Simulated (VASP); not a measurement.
# FeI2 (P-3m1) in VASP: a series of runs

Runs on FeI2. Level: PBEsol. Tasks: single point.

Everything below comes from runs of VASP 6.6.1. Logs are shortened: lines on timing, memory, paths and dates and some standing lists are left out, and cuts for length are marked.

### 1 The cell of the first run

Symmetry: P-3m1, No. 164, trigonal system. Conventional cell: a = 3.654 Å, b = 3.654 Å, c = 6.105 Å, α = 90.00°, β = 90.00°, γ = 120.00°. Within 3.4 Å of Fe (site symmetry -3m) lie 6 I at 2.60 Å. I (site symmetry 3m) has 3 Fe at 2.60 Å within 3.4 Å.

### 2 Single point, PBEsol, collinear spin, ferromagnetic start (23.53 Å³/atom)

The input, INCAR:

```
PREC = Accurate
ENCUT = 520
EDIFF = 1E-6
ISMEAR = -1
SIGMA = 0.05
LREAL = F
LASPH = T
NELM = 150
ALGO = Normal
ISIF = 2
LWAVE = F
LCHARG = T
ISPIN = 2
MAGMOM = 3 0 0
LORBIT = 11
LMAXMIX = 4
GGA = PS
LELF = T
LVHAR = T
NBANDS = 22
```

The input, KPOINTS:

```
regular mesh
0
Gamma
  8 8 5
```

The input, POSCAR:

```
FeI2
1.0
    3.6541968454      0.0000000000      0.0000000000
   -1.8270984227      3.1646272986      0.0000000000
    0.0000000000      0.0000000000      6.1054031451
Fe I
1 2
Direct
    0.0000000000      0.0000000000      0.0000000000
    0.3333333333      0.6666666667      0.2500000000
    0.6666666667      0.3333333333      0.7500000000
```

Potentials or basis: VASP PAW PBE potentials, release 64 (Fe, I).

Run with:

```console
cat potpaw_PBE.64/Fe/POTCAR potpaw_PBE.64/I/POTCAR > POTCAR
mpirun -np 1 vasp_std > vasp.out
```

OUTCAR:

```text
PREC = Accurate
   ENCUT = 520
   EDIFF = 1E-6
   ISMEAR = -1
   LREAL = F
   LASPH = T
   NELM = 150
   ISIF = 2
   ISPIN = 2
   LORBIT = 11
   GGA = PS

 ion  position               nearest neighbor table
   1  0.000  0.000  0.000-   2 2.60   3 2.60   3 2.60   2 2.60   3 2.60   2 2.60
   2  0.333  0.667  0.250-   1 2.60   1 2.60   1 2.60
   3  0.667  0.333  0.750-   1 2.60   1 2.60   1 2.60

  LATTYP: Found a hexagonal cell.
 ALAT       =     3.6541968454
 C/A-ratio  =     1.6707920792

  Lattice vectors:

 A1 = (   3.6541968454,   0.0000000000,   0.0000000000)
 A2 = (  -1.8270984227,   3.1646272986,   0.0000000000)
 A3 = (   0.0000000000,   0.0000000000,   6.1054031451)

Analysis of symmetry for initial positions (statically):
=====================================================================
 Subroutine PRICEL returns:
 Original cell was already a primitive cell.

 Routine SETGRP: Setting up the symmetry group for a
 hexagonal supercell.

 Subroutine GETGRP returns: Found 12 space group operations
 (whereof 12 operations were pure point group operations)
 out of a pool of 24 trial point group operations.

The static configuration has the point symmetry D_3d.

Analysis of symmetry for dynamics (positions and initial velocities):
=====================================================================
 Subroutine PRICEL returns:
 Original cell was already a primitive cell.

 Routine SETGRP: Setting up the symmetry group for a
 hexagonal supercell.

 Subroutine GETGRP returns: Found 12 space group operations
 (whereof 12 operations were pure point group operations)
 out of a pool of 24 trial point group operations.

The dynamic configuration has the point symmetry D_3d.

Analysis of structural, dynamic, and magnetic symmetry:
=====================================================================
 Subroutine PRICEL returns:
 Original cell was already a primitive cell.

 Routine SETGRP: Setting up the symmetry group for a
 hexagonal supercell.

 Subroutine GETGRP returns: Found 12 space group operations
 (whereof 12 operations were pure point group operations)
 out of a pool of 24 trial point group operations.

The overall configuration has the point symmetry D_3d.

 Subroutine INISYM returns: Found 12 space group operations
 (whereof 12 operations are pure point group operations),
 and found     1 'primitive' translations

----------------------------------------------------------------------------------------

[... 113 lines left out ...]
     AMIX     =   0.40;   BMIX     =  1.00
     AMIX_MAG =   1.60;   BMIX_MAG =  1.00
  volume/ion in A,a.u.               =      23.53       158.82
  Fermi-wavevector in a.u.,A,eV,Ry     =   1.109872  2.097353 16.759863  1.231815
  Thomas-Fermi vector in A             =   2.246417
   LORBIT       =     11    0 simple, 1 ext, 2 COOP (PROOUT), +10 PAW based schemes
   GGA     = PS    functional components
   LHFCALC =     F    Hartree Fock is set to
   AEXX    =    0.0000 exact exchange contribution
   IVDW    =     0    specifies the selected vdW correction
   LEPSILON=     F    determine dielectric tensor
   LRPA    =     F    only Hartree local field effects (RPA)
 spin polarized calculation
  energy-cutoff  :      520.00
  volume of cell :       70.60
 maximum number of plane-waves:      1922
 NGX is ok and might be reduce to    28
   NGX = 13   NGY = 13   NGZ = 23

 number of electron      21.9999993 magnetization       3.3424052

 Free energy of the ion-electron system (eV)
  ---------------------------------------------------
  ext. energy  EPLUGINS =         0.00000000
  ---------------------------------------------------
  free energy    TOTEN  =       -12.11862258 eV

  energy without entropy =      -12.07896614  energy(sigma->0) =      -12.09879436

 E-fermi :   7.4187     XC(G=0): -10.4270

 val. band max:        7.4172726873   @ k =   0.0000   0.0000   0.4000
 cond. band min:       7.4198833807   @ k =   0.0000   0.3750   0.2000
 fundamental gap:      0.0026106934
 Fermi energy:         7.4187324461

 spin component 1

 k-point     1 :       0.0000    0.0000    0.0000
  band No.  band energies     occupation
      1      -8.0273      1.00000
      2      -6.4176      1.00000
      3       0.2183      1.00000
      4       3.0395      1.00000
      5       3.0395      1.00000
      6       4.6019      1.00000
[... 589 lines left out ...]
     21      17.4775      0.00000
     22      18.1180      0.00000

 [... further k-points ...]

 spin component 2

 k-point     1 :       0.0000    0.0000    0.0000
  band No.  band energies     occupation
      1      -7.8644      1.00000
      2      -6.2801      1.00000
      3       0.5233      1.00000
      4       4.4281      1.00000
      5       4.4281      1.00000
      6       6.5157      1.00000
[... 589 lines left out ...]
     21      17.8516      0.00000
     22      18.3302      0.00000

 [... further k-points ...]
[... 5 lines left out ...]
  --------------------------------------------------------------------------------------
  -------------------------------------------------------------------------------------
  Total        4.6246237      4.6246237      4.6874580      0.0000000      0.0000000      0.0000000
  in kB      104.9441249    104.9441249    106.3699898      0.0000000      0.0000000      0.0000000
  external PRESSURE =     105.4194132 kB  Pullay stress =       0.0000000 kB

 VOLUME and BASIS-vectors are now :
 -----------------------------------------------------------------------------
  energy-cutoff  :      520.00
  volume of cell :       70.60
      direct lattice vectors                 reciprocal lattice vectors
     3.654196845  0.000000000  0.000000000     0.273657945  0.157996488  0.000000000
    -1.827098423  3.164627299  0.000000000     0.000000000  0.315992977  0.000000000
     0.000000000  0.000000000  6.105403145     0.000000000  0.000000000  0.163789348

 POSITION                                       TOTAL-FORCE (eV/Angst)
 -----------------------------------------------------------------------------------
      0.00000      0.00000      0.00000        -0.000000      0.000000      0.000000
     -0.00000      2.10975      1.52635         0.000000     -0.000000      0.820791
      1.82710      1.05488      4.57905        -0.000000      0.000000     -0.820791
 -----------------------------------------------------------------------------------
    total drift:                               -0.000000     -0.000000     -0.000000

  FREE ENERGIE OF THE ION-ELECTRON SYSTEM (eV)
  ---------------------------------------------------
  free  energy   TOTEN  =       -12.1186225848 eV

  energy  without entropy=      -12.0789661375  energy(sigma->0) =      -12.09879436

 total charge

# of ion       s       p       d       tot
------------------------------------------
    1        0.360   0.430   6.291   7.080
    2        1.519   2.764   0.066   4.348
    3        1.519   2.764   0.066   4.348
--------------------------------------------------
tot          3.397   5.957   6.422  15.776

 magnetization (x)

# of ion       s       p       d       tot
------------------------------------------
    1        0.025   0.028   2.816   2.869
    2        0.013   0.107   0.005   0.125
    3        0.013   0.107   0.005   0.125
--------------------------------------------------
tot          0.051   0.242   2.827   3.120
```

stdout:

```text
POSCAR found type information on POSCAR FeI
 POSCAR found :  2 types and       3 ions
 scaLAPACK will be used
 -----------------------------------------------------------------------------
|                                                                             |
|                                                                             |
|     You enforced a specific xc type in the INCAR file but a different       |
|     I HOPE YOU KNOW WHAT YOU ARE DOING!                                     |
|                                                                             |
 -----------------------------------------------------------------------------

 LDA part: xc-table for (Slater+PW92), standard interpolation
 POSCAR, INCAR and KPOINTS ok, starting setup
 FFT: planning ... GRIDC
 FFT: planning ... GRID_SOFT
 FFT: planning ... GRID
 WAVECAR not read
 entering main loop
```

It took 73 s on 1 thread of Intel Xeon 6975P-C (Granite Rapids), shared host; peak memory 0.27 GiB.

What came out:

```yaml
Free_energy: -12.1186 eV
Pressure: 10.5 GPa
Largest_force: 0.821 eV/Å
Net_moment: 3.34 μB per cell
Site_moments: Fe +2.87; I +0.12 μB
Valence_electrons_inside_the_program's_atomic_spheres: Fe 7.08; I 4.35
```

Forces in eV/Å, atoms in the order of the input:
```
Fe   0.000  0.000  0.000
I    0.000  0.000  0.821
I    0.000  0.000 -0.821
```

Caveat: the cell stands under pressure; the PAW data sets were made with another functional, which shifts forces and pressure a little; spin-orbit coupling is left out, which moves the levels of the heavy elements; this functional lacks dispersion, which binds layers or chains, so the pressure and a relaxed spacing across them are unreliable; semilocal functionals often make such compounds metallic where correlation or magnetic order opens a gap, which also shifts bond lengths.

### 3 Single point, PBEsol, collinear spin, ferromagnetic start (23.53 Å³/atom)

The input, INCAR:

```
SYSTEM = FeI2
ALGO     = Normal         ! electronic algorithm
EDIFF    = 1E-7           ! SCF threshold, eV
ENCUT    = 520            ! plane-wave cutoff, eV
GGA      = PS             ! functional
ISIF     = 2              ! what is computed and relaxed
ISMEAR   = -1             ! smearing method
ISPIN    = 2              ! spin polarisation
LASPH    = .TRUE.         ! aspherical terms in the spheres
LCHARG   = .TRUE.         ! write CHGCAR
LELF     = .TRUE.         ! ELF
LMAXMIX  = 4              ! l up to which the mixer works
LORBIT   = 11             ! projections on sites
LREAL    = .FALSE.        ! projectors in reciprocal space
LVHAR    = .TRUE.       
LWAVE    = .FALSE.        ! write WAVECAR
MAGMOM   = 0.75 0 0       ! initial moments
NBANDS   = 22             ! bands
NELM     = 150            ! most SCF steps
PREC     = Accurate       ! precision mode
SIGMA    = 0.05           ! smearing width, eV
```

The input, KPOINTS:

```
k-points
0
G
  8 8 5
  0 0 0
```

POSCAR is that of step 2.

Potentials or basis: VASP PAW PBE potentials, release 64 (Fe, I).

Run with:

```console
cat potpaw_PBE.64/Fe/POTCAR potpaw_PBE.64/I/POTCAR > POTCAR
mpirun -np 1 vasp_std > vasp.out
```

It took 56 s on 1 thread of Intel Xeon 6975P-C (Granite Rapids), shared host; peak memory 0.27 GiB.

It converged, with:

- Free energy: -12.0872 eV
- Pressure: 1.2 GPa
- Largest force: 1.257 eV/Å
- Band gap on the k mesh: 0.14 eV (least direct gap 0.23 eV)
- Net moment: 0.00 μB per cell
- Valence electrons inside the program's atomic spheres: Fe 7.22; I 4.30

Forces in eV/Å, atoms in the order of the input:
```
Fe   0.000  0.000  0.000
I    0.000  0.000 -1.257
I    0.000  0.000  1.257
```

Stress tensor (GPa, compression positive):
```
 3.96  0.00  0.00
 0.00  3.96  0.00
 0.00  0.00 -4.20
```

Levels at points of the mesh, in eV from the valence-band top:
Spin up:
```tsv
k point	band 9	band 10	band 11	band 12	band 13	band 14
(0.00, 0.00, 0.00)	-0.91	-0.91	-0.89	1.17	1.17	4.01
(0.50, 0.00, 0.00)	-1.20	-0.31	-0.26	0.56	1.25	3.83
```
Spin down:
```
           k point  band 8  band 9  band 10  band 11  band 12  band 13  band 14  band 15
(0.00, 0.00, 0.00)   -1.03   -0.91    -0.91    -0.89     1.17     1.17     4.01     4.63
(0.50, 0.00, 0.00)   -3.29   -1.20    -0.31    -0.26     0.56     1.25     3.83     4.45
```

Caveat: the stress differs along the axes, from -4 to 4 GPa; the moments typed at the start vanished in this run; semilocal functionals underestimate gaps, and a narrow one can read as zero; the PAW data sets were made with another functional, which shifts forces and pressure a little; spin-orbit coupling is left out, which moves the levels of the heavy elements; this functional lacks dispersion, which binds layers or chains, so the pressure and a relaxed spacing across them are unreliable. A k mesh can miss the band edges.

[end of part 1 of 3]
